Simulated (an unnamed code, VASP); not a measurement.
Two plane-wave programs on Al3Pd

File INCAR:

```
PREC     = Accurate       # precision mode
ENCUT    = 520            # plane-wave cutoff, eV
EDIFF    = 1E-6           # SCF threshold, eV
ISMEAR   = 1              # smearing method
SIGMA    = 0.1            # smearing width, eV
LREAL    = False          # projectors in reciprocal space
LASPH    = True           # aspherical terms in the spheres
NELM     = 60             # most SCF steps
ALGO     = Normal         # electronic algorithm
ISIF     = 2              # what is computed and relaxed
LWAVE    = False          # write WAVECAR
LCHARG   = False          # write CHGCAR
GGA      = PS             # functional
NBANDS   = 18             # bands
```

Contents of KPOINTS:

```
Automatic mesh
0
Gamma
  4 4 4
```

Contents of POSCAR:

```
Al3Pd
1.0
    3.9022800000      0.0268200000     -0.0140200000
    0.0268200000      3.9178300000      0.0067400000
   -0.0140200000      0.0067400000      3.9476800000
Al Pd
3 1
Direct
    0.9833800000      0.4810900000      0.4730200000
    0.4706800000      0.9964500000      0.5086200000
    0.5171387797      0.5548037194      0.9528122102
    0.0111900000      0.9991600000      0.0361700000
```

Input for the unnamed code:

```yaml
crystal:
  lattice:
    - [3.90228, 0.02682, -0.01402]
    - [0.02682, 3.91783, 0.00674]
    - [-0.01402, 0.00674, 3.94768]
  atoms:
    - { symbol: Al, position: [0.98338, 0.48109, 0.47302] }
    - { symbol: Al, position: [0.47068, 0.99645, 0.50862] }
    - { symbol: Al, position: [0.5171387796961096, 0.5548037194139868, 0.9528122102152377] }
    - { symbol: Pd, position: [0.01119, 0.99916, 0.03617] }
basis:
  ecutwfc: 540.0
  xc_grid: 2
kpoints:
  mp_grid:
    grid: [4, 4, 4]
hamiltonian:
  xc: pbesol
scf:
  convergence:
    dr2_threshold: 1.0e-09
  occupations:
    method: methfessel_paxton
    width: 0.1
output:
  forces: true
  stress: true
```

The cell comes from a database or a generator and needn't be the stable form of this composition.

Alike in both runs: task single point; functional PBEsol; k mesh 4 × 4 × 4; occupations methfessel-paxton of order 1, width 0.1 eV; no spin polarisation.

|  | VASP | unnamed code |
| --- | --- | --- |
| version | VASP 6.6.1 | unnamed code |
| potentials or method | VASP PAW PBE potentials, release 64 (Al, Pd) | plane waves, PAW |
| plane-wave cutoff (eV) | 520 | 540 |
| valence electrons in the cell | 19 | 27 |

|  | VASP | unnamed code | unnamed code less VASP |
| --- | --- | --- | --- |
| pressure (GPa) | 3.9 | 3.9 | -0.08 |
| largest component of the traceless stress (GPa) | 2.33 | 2.32 | -0.007 |
| rms of the force components (eV/Å) | 0.627 | 0.623 | -0.0041 |

Atom by atom the forces differ by 0.004 eV/Å (rms over components). The two sets of potentials don't hold the same shells in valence. The unnamed code warned: «stress_scf_threshold_loose».

Caveats: the k mesh is coarse (spacing up to 0.40 Å⁻¹), so the values aren't converged; the PAW data sets were made with another functional, which shifts forces and pressure a little (VASP).
